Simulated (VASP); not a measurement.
# Si4C4O in VASP: a series of runs

The runs below take Si4C4O through single point, with PBE.

All numbers are computed with VASP 6.6.1; they aren't measurements. Logs are shortened: lines on timing, memory, paths and dates and some standing lists are left out, and cuts for length are marked.

## (1) The cell of the first run

The cell holds a slab with vacuum, 9 atoms: a = 3.097 Å, b = 4.379 Å, c = 20.133 Å, α = 90.00°, β = 90.00°, γ = 90.00°.

## (2) Single point, PBE, collinear spin, ferromagnetic start

Contents of INCAR:

```
PREC     = Accurate       # precision mode
ENCUT    = 520            # plane-wave cutoff, eV
EDIFF    = 1E-6           # SCF threshold, eV
ISMEAR   = 0              # smearing method
SIGMA    = 0.05           # smearing width, eV
LREAL    = F              # projectors in reciprocal space
LASPH    = T              # aspherical terms in the spheres
NELM     = 200            # most SCF steps
ALGO     = Normal         # electronic algorithm
ISIF     = 2              # what is computed and relaxed
LWAVE    = F              # write WAVECAR
LCHARG   = F              # write CHGCAR
ISPIN    = 2              # spin polarisation
MAGMOM   = 0 0 0 0 0 0 0 0 2 # initial moments
LORBIT   = 11             # projections on sites
LDIPOL   = T            
IDIPOL   = 3            
DIPOL    = 0.5 0.5 0.332
GGA      = PE             # functional
NBANDS   = 33             # bands
GGA_COMPAT= F            
NELMDL   = -8
```

Contents of KPOINTS:

```
regular mesh
0
Gamma
  9 6 1
```

Contents of POSCAR:

```
Si4C4O
1.0
    3.0967389898      0.0000000000      0.0000000000
    0.0000000000      4.3794502785      0.0000000000
    0.0000000000      0.0000000000     20.1332077354
Si C O
4 4 1
Direct
    0.5000000000      0.5000000000      0.1986767361
    0.0000000000      0.0000000000      0.2755829855
    0.5000000000      0.4971399429      0.3554907314
    0.0000000000      0.9498901297      0.4168952609
    0.0000000000      0.2500000000      0.1986767361
    0.5000000000      0.7500000000      0.2755829855
    0.0000000000      0.2559422922      0.3541649494
    0.5000000000      0.7547377184      0.4288043837
    0.5000000000      1.5880710517      0.4848261170
```

Potentials or basis: VASP PAW PBE potentials, release 64 (Si, C, O).

Run with:

```bash
$ cat potpaw_PBE.64/Si/POTCAR potpaw_PBE.64/C/POTCAR potpaw_PBE.64/O/POTCAR > POTCAR
$ mpirun -np 1 vasp_std > vasp.out
```

OUTCAR:

```text
PREC = Accurate
   ENCUT = 520
   EDIFF = 1E-6
   ISMEAR = 0
   LREAL = F
   LASPH = T
   NELM = 200
   ISIF = 2
   ISPIN = 2
   LORBIT = 11
   GGA = PE
   NELMDL = -8

 ion  position               nearest neighbor table
   1  0.500  0.500  0.199-   5 1.90   5 1.90   6 1.90   2 3.10   2 3.10   2 3.10   2 3.10
   2  0.000  0.000  0.276-   6 1.90   6 1.90   5 1.90   7 1.94   4 2.85   1 3.10   1 3.10   1 3.10
                             1 3.10   3 3.12   3 3.12   3 3.14   3 3.14
   3  0.500  0.497  0.355-   8 1.86   7 1.87   7 1.87   6 1.95   4 2.80   4 2.80   4 3.11   4 3.11
                             2 3.12   2 3.12   2 3.14   2 3.14
   4  0.000  0.950  0.417-   8 1.78   8 1.78   7 1.84   3 2.80   3 2.80   2 2.85   3 3.11   3 3.11

   5  0.000  0.250  0.199-   1 1.90   1 1.90   2 1.90
   6  0.500  0.750  0.276-   2 1.90   2 1.90   1 1.90   3 1.95
   7  0.000  0.256  0.354-   4 1.84   3 1.87   3 1.87   2 1.94
   8  0.500  0.755  0.429-   9 1.34   4 1.78   4 1.78   3 1.86
   9  0.500  0.588  0.485-   8 1.34

  LATTYP: Found a simple orthorhombic cell.
 ALAT       =     3.0967389898
 B/A-ratio  =     1.4142135624
 C/A-ratio  =     6.5014222386

  Lattice vectors:

 A1 = (   3.0967389898,   0.0000000000,   0.0000000000)
 A2 = (   0.0000000000,   4.3794502785,   0.0000000000)
 A3 = (   0.0000000000,   0.0000000000,  20.1332077354)

Analysis of symmetry for initial positions (statically):
=====================================================================
 Subroutine PRICEL returns:
 Original cell was already a primitive cell.

 Routine SETGRP: Setting up the symmetry group for a
 simple orthorhombic supercell.

 Subroutine GETGRP returns: Found  2 space group operations
 (whereof  2 operations were pure point group operations)
 out of a pool of  8 trial point group operations.

The static configuration has the point symmetry C_1h.

Analysis of symmetry for dynamics (positions and initial velocities):
=====================================================================
 Subroutine PRICEL returns:
 Original cell was already a primitive cell.

 Routine SETGRP: Setting up the symmetry group for a
 simple orthorhombic supercell.

 Subroutine GETGRP returns: Found  2 space group operations
 (whereof  2 operations were pure point group operations)
 out of a pool of  8 trial point group operations.

The dynamic configuration has the point symmetry C_1h.

Analysis of structural, dynamic, and magnetic symmetry:
=====================================================================
[... 173 lines left out ...]

 val. band max:       -0.8926025674   @ k =   0.4444   0.1667   0.0000
 cond. band min:      -0.8640365703   @ k =   0.0000   0.5000   0.0000
 fundamental gap:      0.0285659971
 Fermi energy:        -0.8911518126

 spin component 1

 k-point     1 :       0.0000    0.0000    0.0000
  band No.  band energies     occupation
      1     -21.3492      1.00000
      2     -16.9351      1.00000
      3     -14.8956      1.00000
      4     -12.8773      1.00000
      5     -12.1378      1.00000
      6      -9.9381      1.00000
[... 669 lines left out ...]
     30       6.6032      0.00000
     31       6.7075      0.00000
 Fermi energy:        -0.8911518126

 spin component 2

 k-point     1 :       0.0000    0.0000    0.0000
  band No.  band energies     occupation
      1     -21.2566      1.00000
      2     -16.9241      1.00000
      3     -14.8808      1.00000
      4     -12.8486      1.00000
      5     -12.1389      1.00000
      6      -9.9329      1.00000
[... 669 lines left out ...]
     30       6.6166      0.00000
     31       6.7185      0.00000
 [bands above 31 left out]

------------------------ aborting loop because EDIFF is reached ----------------------------------------

 vacuum level on the upper side and lower side of the slab       (xc-potential included)         0.921        -0.858

  FORCE on cell =-STRESS in cart. coord.  units (eV):
  Direction    XX          YY          ZZ          XY          YZ          ZX
  --------------------------------------------------------------------------------------
  -------------------------------------------------------------------------------------
  Total        3.3377125     -0.2934917      0.8402380      0.0000000      0.6955967      0.0000000
  in kB       19.5849439     -1.7221430      4.9303273      0.0000000      4.0816046      0.0000000
  external PRESSURE =       7.5977094 kB  Pullay stress =       0.0000000 kB

 VOLUME and BASIS-vectors are now :
 -----------------------------------------------------------------------------
  energy-cutoff  :      520.00
  volume of cell :      273.05
      direct lattice vectors                 reciprocal lattice vectors
     3.096738990  0.000000000  0.000000000     0.322920338  0.000000000  0.000000000
     0.000000000  4.379450279  0.000000000     0.000000000  0.228339160  0.000000000
     0.000000000  0.000000000 20.133207735     0.000000000  0.000000000  0.049669184

 POSITION                                       TOTAL-FORCE (eV/Angst)
 -----------------------------------------------------------------------------------
      1.54837      2.18973      4.00000         0.000000     -2.859432      1.609941
      0.00000      0.00000      5.54837         0.000000      0.334283     -1.571274
      1.54837      2.17720      7.15717         0.000000     -0.428821     -2.481044
      0.00000      4.16000      8.39344         0.000000      2.893163     -0.811632
      0.00000      1.09486      4.00000         0.000000      1.817241     -0.250384
      1.54837      3.28459      5.54837         0.000000      0.653888      0.391106
      0.00000      1.12089      7.13048         0.000000     -0.345882      0.374791
      1.54837      3.30534      8.63321         0.000000     -0.694382      2.512370
      1.54837      2.57543      9.76110         0.000000     -1.370057      0.226126
 -----------------------------------------------------------------------------------
    total drift:                                0.000000     -0.000160      0.000395

  FREE ENERGIE OF THE ION-ELECTRON SYSTEM (eV)
  ---------------------------------------------------
  free  energy   TOTEN  =       -60.3226220233 eV

  energy  without entropy=      -60.3208162999  energy(sigma->0) =      -60.32171916

 vacuum level on the upper side and lower side of the slab         5.563         3.742

 total charge

# of ion       s       p       d       tot
------------------------------------------
    1        0.751   0.846   0.000   1.597
    2        0.706   0.918   0.000   1.623
    3        0.718   0.953   0.000   1.671
    4        0.782   0.952   0.000   1.734
    5        0.857   1.527   0.000   2.384
    6        0.845   1.649   0.000   2.495
    7        0.846   1.691   0.000   2.537
    8        0.860   1.753   0.000   2.613
    9        1.592   3.403   0.000   4.995
--------------------------------------------------
tot          7.957  13.693   0.000  21.650

 magnetization (x)

# of ion       s       p       d       tot
------------------------------------------
    1        0.004   0.011   0.000   0.015
    2        0.000   0.000   0.000   0.000
    3       -0.000   0.000   0.000  -0.000
    4        0.001   0.011   0.000   0.012
    5       -0.001  -0.007   0.000  -0.007
    6        0.000   0.001   0.000   0.001
    7       -0.000  -0.000   0.000  -0.000
    8       -0.000   0.006   0.000   0.005
    9        0.001   0.078   0.000   0.079
--------------------------------------------------
tot          0.005   0.099   0.000   0.104
```

Run time: 8.2 min. Hardware: 1 thread of Intel Xeon Platinum 8488C (Sapphire Rapids), shared host; peak memory 0.61 GiB.

Results:

| Item | Value |
| --- | --- |
| Free energy | -60.3226 eV |
| Largest force | 3.282 eV/Å |
| Net moment | 0.14 μB per cell |
| Site moments | Si +0.01, +0.00, -0.00 (each value once); C -0.01, +0.00, -0.00, +0.01; O +0.08 μB |
| Valence electrons inside the program's atomic spheres | Si 1.60, 1.62, 1.67, 1.73; C 2.38, 2.50, 2.54, 2.61; O 5.00 |

Forces on the atoms (eV/Å):
```
Si   0.000 -2.859  1.610
Si   0.000  0.334 -1.571
Si   0.000 -0.429 -2.481
Si   0.000  2.893 -0.812
C    0.000  1.817 -0.250
C    0.000  0.654  0.391
C    0.000 -0.346  0.375
C    0.000 -0.694  2.512
O    0.000 -1.370  0.226
```

Levels at points of the mesh, in eV from the Fermi level:
Spin up:
```
           k point  band 15  band 16  band 17  band 18  band 19  band 20  band 21  band 22  band 23  band 24
(0.00, 0.00, 0.00)    -2.37    -1.69    -0.97    -0.96    -0.03     0.69     1.15     1.58     3.28     4.13
(0.00, 0.50, 0.00)    -2.62    -1.53    -1.01    -0.49    -0.22     0.34     1.18     2.55     3.35     4.30
```
Spin down:
| k point | band 17 | band 18 | band 19 | band 20 | band 21 | band 22 |
| --- | --- | --- | --- | --- | --- | --- |
| (0.00, 0.00, 0.00) | -0.97 | -0.96 | 0.21 | 0.73 | 1.17 | 1.60 |
| (0.00, 0.50, 0.00) | -1.00 | -0.46 | 0.03 | 0.41 | 1.20 | 2.54 |

## (3) Single point, PBE, collinear spin, ferromagnetic start

Contents of INCAR:

```
SYSTEM = Si4C4O
ALGO = Normal
DIPOL = 0.5 0.5 0.333
EDIFF = 1E-6
ENCUT = 520
GGA = PE
GGA_COMPAT = .FALSE.
IDIPOL = 3
ISIF = 2
ISMEAR = 0
ISPIN = 2
LASPH = .TRUE.
LCHARG = .FALSE.
LDIPOL = .TRUE.
LORBIT = 11
LREAL = .FALSE.
LWAVE = .FALSE.
MAGMOM = 0 0 0 0 0 0 0 0 2
NBANDS = 33
NELM = 200
NELMDL = -8
PREC = Accurate
SIGMA = 0.05
```

Contents of KPOINTS:

```
k-points
0
G
  9 6 1
  0 0 0
```

POSCAR: that of step 2 with these lines changed.

```diff
@@ -16,2 +16,2 @@
     0.5000000000      0.7547377184      0.4288043837
-    0.5000000000      1.5880710517      0.4848261170
+    1.0000000000      0.7547377184      0.4936708455
```

Potentials or basis: VASP PAW PBE potentials, release 64 (Si, C, O).

Run with:

```bash
$ cat potpaw_PBE.64/Si/POTCAR potpaw_PBE.64/C/POTCAR potpaw_PBE.64/O/POTCAR > POTCAR
$ mpirun -np 1 vasp_std > vasp.out
```

Wall time 17 min (1 thread of Intel Xeon Platinum 8488C (Sapphire Rapids), shared host); peak memory 0.61 GiB.

The run converged. Its results:

```
Free energy                                           : -58.8342 eV
Largest force                                         : 3.323 eV/Å
Band gap on the k mesh                                : zero (filled and empty bands overlap)
Net moment                                            : 0.00 μB per cell
Site moments                                          : Si -0.01, +0.00, -0.00 (each value once); C +0.02, +0.01, +0.00, +0.05; O -0.09 μB
Valence electrons inside the program's atomic spheres : Si 1.59, 1.63, 1.66, 1.70; C 2.39, 2.49, 2.54, 2.44; O 4.83
```

Forces in eV/Å, atoms in the order of the input:
```
Si   0.000 -2.800  1.790
Si   0.000  0.322 -0.874
Si   0.000 -0.129  0.010
Si   0.000 -0.129  2.297
C    0.000  1.796 -0.411
C    0.000  0.783 -0.007
C    0.000 -0.370 -0.206
C    0.000 -0.499 -2.703
O    0.000  1.027  0.105
```

Levels at points of the mesh, in eV from the Fermi level:
Spin up:
```tsv
k point	band 17	band 18	band 19	band 20	band 21	band 22
(0.00, 0.00, 0.00)	-1.12	-0.85	-0.11	0.51	0.98	2.01
(0.00, 0.50, 0.00)	-1.19	-0.74	-0.06	0.27	0.56	3.16
```
Spin down:
| k point | band 17 | band 18 | band 19 | band 20 | band 21 | band 22 |
| --- | --- | --- | --- | --- | --- | --- |
| (0.00, 0.00, 0.00) | -1.07 | -0.84 | 0.03 | 0.16 | 0.93 | 2.09 |
| (0.00, 0.50, 0.00) | -1.18 | -0.70 | -0.10 | 0.10 | 0.58 | 3.17 |

## (4) Single point, PBE, collinear spin, ferromagnetic start

Contents of INCAR:

```
PREC = Accurate
ENCUT = 520
EDIFF = 1E-6
ISMEAR = 0
SIGMA = 0.05
LREAL = False
LASPH = True
NELM = 200
ALGO = Normal
ISIF = 2
LWAVE = False
LCHARG = True
ISPIN = 2
MAGMOM = 0 0 0 0 0 0 0 0 2
LORBIT = 11
LDIPOL = True
IDIPOL = 3
DIPOL = 0.5 0.5 0.333
GGA = PE
LELF = True
LVHAR = True
LVACPOTAV = True
NBANDS = 33
GGA_COMPAT = False
NELMDL = -8
```

Contents of KPOINTS:

```
regular mesh
0
Gamma
  9 6 1
```

POSCAR: that of step 3 with these lines changed.

```diff
@@ -16,2 +16,2 @@
     0.5000000000      0.7547377184      0.4288043837
-    1.0000000000      0.7547377184      0.4936708455
+    0.5000000000      0.9214043851      0.4922274172
```

Run with:

```bash
$ cat potpaw_PBE.64/Si/POTCAR potpaw_PBE.64/C/POTCAR potpaw_PBE.64/O/POTCAR > POTCAR
$ mpirun -np 1 vasp_std > vasp.out
```

Run time: 12 min. Hardware: 1 thread of Intel Xeon Platinum 8559C (Emerald Rapids), shared host; peak memory 0.61 GiB.

The run converged. Its results:

| Item | Value |
| --- | --- |
| Free energy | -59.5615 eV |
| Largest force | 3.201 eV/Å |
| Band gap on the k mesh | zero (filled and empty bands overlap) |
| Net moment | -0.02 μB per cell |
| Site moments | Si -0.04, -0.00, +0.00 (each value once); C +0.01, +0.00 (each value once); O +0.02 μB |
| Valence electrons inside the program's atomic spheres | Si 1.59, 1.63, 1.65 (each value once); C 2.38, 2.49, 2.54, 2.56; O 4.90 |

Forces on the atoms (eV/Å):
```
Si   0.000 -2.772  1.601
Si   0.000  0.554 -1.082
Si   0.000 -0.671  0.597
Si   0.000  1.884  0.897
C    0.000  1.668 -0.331
C    0.000  0.682  0.382
C    0.000 -0.198 -0.153
C    0.000 -1.642 -2.087
O    0.000  0.494  0.177
```

Levels at points of the mesh, in eV from the Fermi level:
Spin up:
```csv
k point,band 17,band 18,band 19,band 20,band 21,band 22
"(0.00, 0.00, 0.00)",-0.87,-0.37,-0.22,0.55,1.00,1.57
"(0.00, 0.50, 0.00)",-0.84,-0.62,-0.26,0.50,1.32,3.21
```
Spin down:
| k point | band 17 | band 18 | band 19 | band 20 | band 21 | band 22 |
| --- | --- | --- | --- | --- | --- | --- |
| (0.00, 0.00, 0.00) | -0.87 | -0.35 | -0.18 | 0.56 | 0.88 | 1.55 |
| (0.00, 0.50, 0.00) | -0.81 | -0.60 | -0.21 | 0.32 | 1.30 | 3.20 |

## (5) Summary

```tsv
cell	gap on the mesh (eV)	moment (μB)	largest force (eV/Å)
as given, atomic positions A	none	0.14	3.28
as given, atomic positions B	none	0.00	3.32
as given, atomic positions C	none	0.02	3.20
```

Alike in all rows: task single point; level PBE; potentials or basis VASP PAW PBE potentials, release 64 (Si, C, O); spin collinear, ferromagnetic start; k mesh 9 × 6 × 1; cutoff (eV) 520; smearing gaussian 0.05 eV.

Total energies depend on the potentials used, so only differences within one code and one set of settings carry meaning.
